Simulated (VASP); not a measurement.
# Shielding tensors and field gradients of PNF2, part 3 of 5

Wanted: the shieldings and field gradients at the nuclei of PNF2. The cell has space group Cmc2_1. The start is a cell from a database of measured crystal structures.

VASP 6.6.1, plane waves and PAW; the level of theory is named at each step.

So far. Step 2 (Ground state): The cell has a gap of 5.99 eV on this mesh and a pressure of +23.5 GPa, which holds the misfit of the given cell and coordinates with this functional, and any error of cutoff, mesh and data sets. Forces of up to 5.0 eV/Å remain in these settings, so the given coordinates are far from this level's minimum.

## 3. Shielding tensors (continued)

Level of this step: chemical shifts by linear response (GIPAW), LDA; plane waves and PAW (P, F, N) (VASP).

From OUTCAR (step 3):

```text
 Found     39 irreducible k-points:

   k-points           NKPTS =     39   k-points in BZ     NKDIM =     39   number of bands    NBANDS=     32

   dimension x,y,z NGX =    40 NGY =   40 NGZ =   40
   dimension x,y,z NGXF=    80 NGYF=   80 NGZF=   80

   ENCUT  =  560.0 eV  41.16 Ry    6.42 a.u.   9.86  9.86  9.38*2*pi/ulx,y,z

   NELECT =      48.0000    total number of electrons

  Total       15.6844547     13.5350791     17.2438570      0.0000000      0.0000000      0.0000000
  in kB      221.1931537    190.8811557    243.1849363      0.0000000      0.0000000      0.0000000
  external PRESSURE =     218.4197486 kB  Pullay stress =       0.0000000 kB

  energy-cutoff  :      560.00
  volume of cell :      113.61
      direct lattice vectors                 reciprocal lattice vectors
     4.345000000 -2.690000000  0.000000000     0.115074799 -0.185873606  0.000000000
     4.345000000  2.690000000  0.000000000     0.115074799  0.185873606  0.000000000
     0.000000000  0.000000000  4.860000000     0.000000000  0.000000000  0.205761317

 POSITION                                       TOTAL-FORCE (eV/Angst)
 -----------------------------------------------------------------------------------
      4.34500     -1.99598      2.43000        -0.000000     -1.751414     -1.533893
      4.34500      1.99598      0.00000        -0.000000      1.751414     -1.533893
      5.43125     -1.08138      2.09952         3.815493      2.556009     -0.960795
      3.25875      1.08138      4.52952        -3.815493     -2.556009     -0.960795
      3.25875     -1.08138      2.09952        -3.815493      2.556009     -0.960795
      5.43125      1.08138      4.52952         3.815493     -2.556009     -0.960795
      4.34500      2.23270      1.44342        -0.000000     -0.399719      3.455482
      4.34500     -2.23270      3.87342        -0.000000      0.399719      3.455482
 -----------------------------------------------------------------------------------
    total drift:                               -0.000001     -0.000000     -0.000259

 Electric field gradients after diagonalization (V/A^2)
 (convention: |V_zz| > |V_xx| > |V_yy|)
----------------------------------------------------------------------
 ion       V_xx      V_yy      V_zz     asymmetry (V_yy - V_xx)/ V_zz
----------------------------------------------------------------------
   1      73.525    19.236   -92.761       0.585
   2      73.525    19.236   -92.761       0.585
   3     -68.018   -64.288   132.306       0.028
   4     -68.018   -64.288   132.306       0.028
   5     -68.018   -64.288   132.306       0.028
   6     -68.018   -64.288   132.306       0.028
   7     -22.416   -18.579    40.995       0.094
   8     -22.416   -18.579    40.995       0.094
----------------------------------------------------------------------

  ORBITAL MAGNETIC SUSCEPTIBILITY, excluding core contribution
 -------------------------------------------------------------
  Approximate magnetic susceptibility, pGv (10^-6 cm^3/mole)
     1        -50.749380          0.000000          0.000000
     2          0.000000        -51.145130          0.000000
     3          0.000000          0.000000        -52.851348
 -------------------------------------------------------------
  Approximate magnetic susceptibility, vGv (10^-6 cm^3/mole)
     1        -46.490746          0.000000          0.000000
     2          0.000000        -47.585439          0.000000
     3          0.000000          0.000000        -50.378067

  CSA tensor (J. Mason, Solid State Nucl. Magn. Reson. 2, 285 (1993))
  for chemical shielding  (including the isotropic core contribution)

  BDIR labels direction of applied magnetic field (i.e. B0)
  For BDIR==1, B0 along x-axis, etc.
  Induced field listed along cartesian directions for each BDIR
 ------------------------------------------------------------------------------------------
                 EXCLUDING G=0 CONTRIBUTION              INCLUDING G=0 CONTRIBUTION
 ------------------------------------------------------------------------------------------
  ion  BDIR            X           Y           Z                X           Y           Z
          (   iso_shield        span        skew ) (   iso_shield        span        skew )
 ------------------------------------------------------------------------------------------
    1     1     266.9833      0.0000      0.0000         273.7346      0.0000      0.0000
          2       0.0000    264.3828    -13.1501           0.0000    271.1826    -13.1501
          3       0.0000     45.8292    409.3607           0.0000     45.8292    416.3694
          (     313.5756    148.6153      0.9405 ) (     320.4289    148.8191      0.9413 )

    2     1     266.9833      0.0000      0.0000         273.7346      0.0000      0.0000
          2       0.0000    264.3828     13.1501           0.0000    271.1826     13.1501
          3       0.0000    -45.8292    409.3607           0.0000    -45.8292    416.3694
          (     313.5756    148.6153      0.9405 ) (     320.4289    148.8191      0.9413 )

    3     1     233.1862     43.3878    -17.4887         239.9375     43.3878    -17.4887
          2      57.0971    245.5109    -12.8211          57.0971    252.3107    -12.8211
          3     -22.2309    -21.1516    192.8695         -22.2309    -21.1516    199.8783
          (     223.8555    112.5765      0.8687 ) (     230.7088    112.4560      0.8695 )

    4     1     233.1862     43.3878     17.4887         239.9375     43.3878     17.4887
          2      57.0971    245.5109     12.8211          57.0971    252.3107     12.8211
          3      22.2309     21.1516    192.8695          22.2309     21.1516    199.8783
          (     223.8555    112.5765      0.8687 ) (     230.7088    112.4560      0.8695 )

    5     1     233.1862    -43.3878     17.4887         239.9375    -43.3878     17.4887
          2     -57.0971    245.5109    -12.8211         -57.0971    252.3107    -12.8211
          3      22.2309    -21.1516    192.8695          22.2309    -21.1516    199.8783
          (     223.8555    112.5765      0.8687 ) (     230.7088    112.4560      0.8695 )

    6     1     233.1862    -43.3878    -17.4887         239.9375    -43.3878    -17.4887
          2     -57.0971    245.5109     12.8211         -57.0971    252.3107     12.8211
          3     -22.2309     21.1516    192.8695         -22.2309     21.1516    199.8783
          (     223.8555    112.5765      0.8687 ) (     230.7088    112.4560      0.8695 )

    7     1     154.9345      0.0000      0.0000         161.6858      0.0000      0.0000
          2       0.0000    147.3799      3.7853           0.0000    154.1797      3.7853
          3       0.0000     19.0445    201.6785           0.0000     19.0445    208.6872
          (     167.9976     58.9028      0.6653 ) (     174.8509     59.0955      0.6683 )

    8     1     154.9345      0.0000      0.0000         161.6858      0.0000      0.0000
          2       0.0000    147.3799     -3.7853           0.0000    154.1797     -3.7853
          3       0.0000    -19.0445    201.6785           0.0000    -19.0445    208.6872
          (     167.9976     58.9028      0.6653 ) (     174.8509     59.0955      0.6683 )
 ------------------------------------------------------------------------------------------

[... 4 parts as in an earlier step ...]

[... 2 further parts left out ...]
```

The atoms bear forces, and field gradients depend strongly on their positions.

Numbers from this step:

| Item | Value |
| --- | --- |
| free energy (TOTEN) | -52.6801 eV |
| Fermi energy | -0.3264 eV |
| pressure | 21.84 GPa |

Valence and core; the G = 0 term is that of a spherical sample. NMR shielding, by row:

| atom | isotropic shielding (ppm) | span (ppm) | skew | isotropic shielding without the G = 0 term (ppm) |
| --- | --- | --- | --- | --- |
| P1 | 320.4 | 148.8 | 0.9413 | 313.6 |
| P2 | 320.4 | 148.8 | 0.9413 | 313.6 |
| F3 | 230.7 | 112.5 | 0.8695 | 223.9 |
| F4 | 230.7 | 112.5 | 0.8695 | 223.9 |
| F5 | 230.7 | 112.5 | 0.8695 | 223.9 |
| F6 | 230.7 | 112.5 | 0.8695 | 223.9 |
| N7 | 174.9 | 59.1 | 0.6683 | 168 |
| N8 | 174.9 | 59.1 | 0.6683 | 168 |

Ordered as |Vzz| ≥ |Vxx| ≥ |Vyy|, the program's way. Electric field gradients, by row:

| atom | Vxx (V/Å²) | Vyy (V/Å²) | Vzz (V/Å²) | asymmetry |
| --- | --- | --- | --- | --- |
| P1 | 73.53 | 19.24 | -92.76 | 0.585 |
| P2 | 73.53 | 19.24 | -92.76 | 0.585 |
| F3 | -68.02 | -64.29 | 132.3 | 0.028 |
| F4 | -68.02 | -64.29 | 132.3 | 0.028 |
| F5 | -68.02 | -64.29 | 132.3 | 0.028 |
| F6 | -68.02 | -64.29 | 132.3 | 0.028 |
| N7 | -22.42 | -18.58 | 40.99 | 0.094 |
| N8 | -22.42 | -18.58 | 40.99 | 0.094 |

Measured cost of this study's runs, whether or not they are used above (VASP, PNF2, 8 atoms), all on 4 MPI ranks of Intel Xeon 6975P-C (Granite Rapids), shared host:

| run | level | k-mesh | cutoff | wall time |
| --- | --- | --- | --- | --- |
| SCF | LDA | 4×4×4 | 520 eV | 15 s |
| NMR shieldings and field gradients | LDA | 6×6×4 | 560 eV | 9.5 min |
| NMR shieldings and field gradients | PBEsol | 6×6×4 | 560 eV | 11 min |

(Part 3 of 5 ends here.)

[Lines on the potential files, build, host, timing and source positions are cut from VASP's logs without a mark.]

[Logs are printed without paths, hosts, clocks, repeated set-up lines and the standing remarks that a program may print on its own settings, such as how far it seeks lower states.]

[Hosts, paths, dates, database ids (printed as entryN), source tags and the programs' standing remarks are cut or masked in the printed files.]
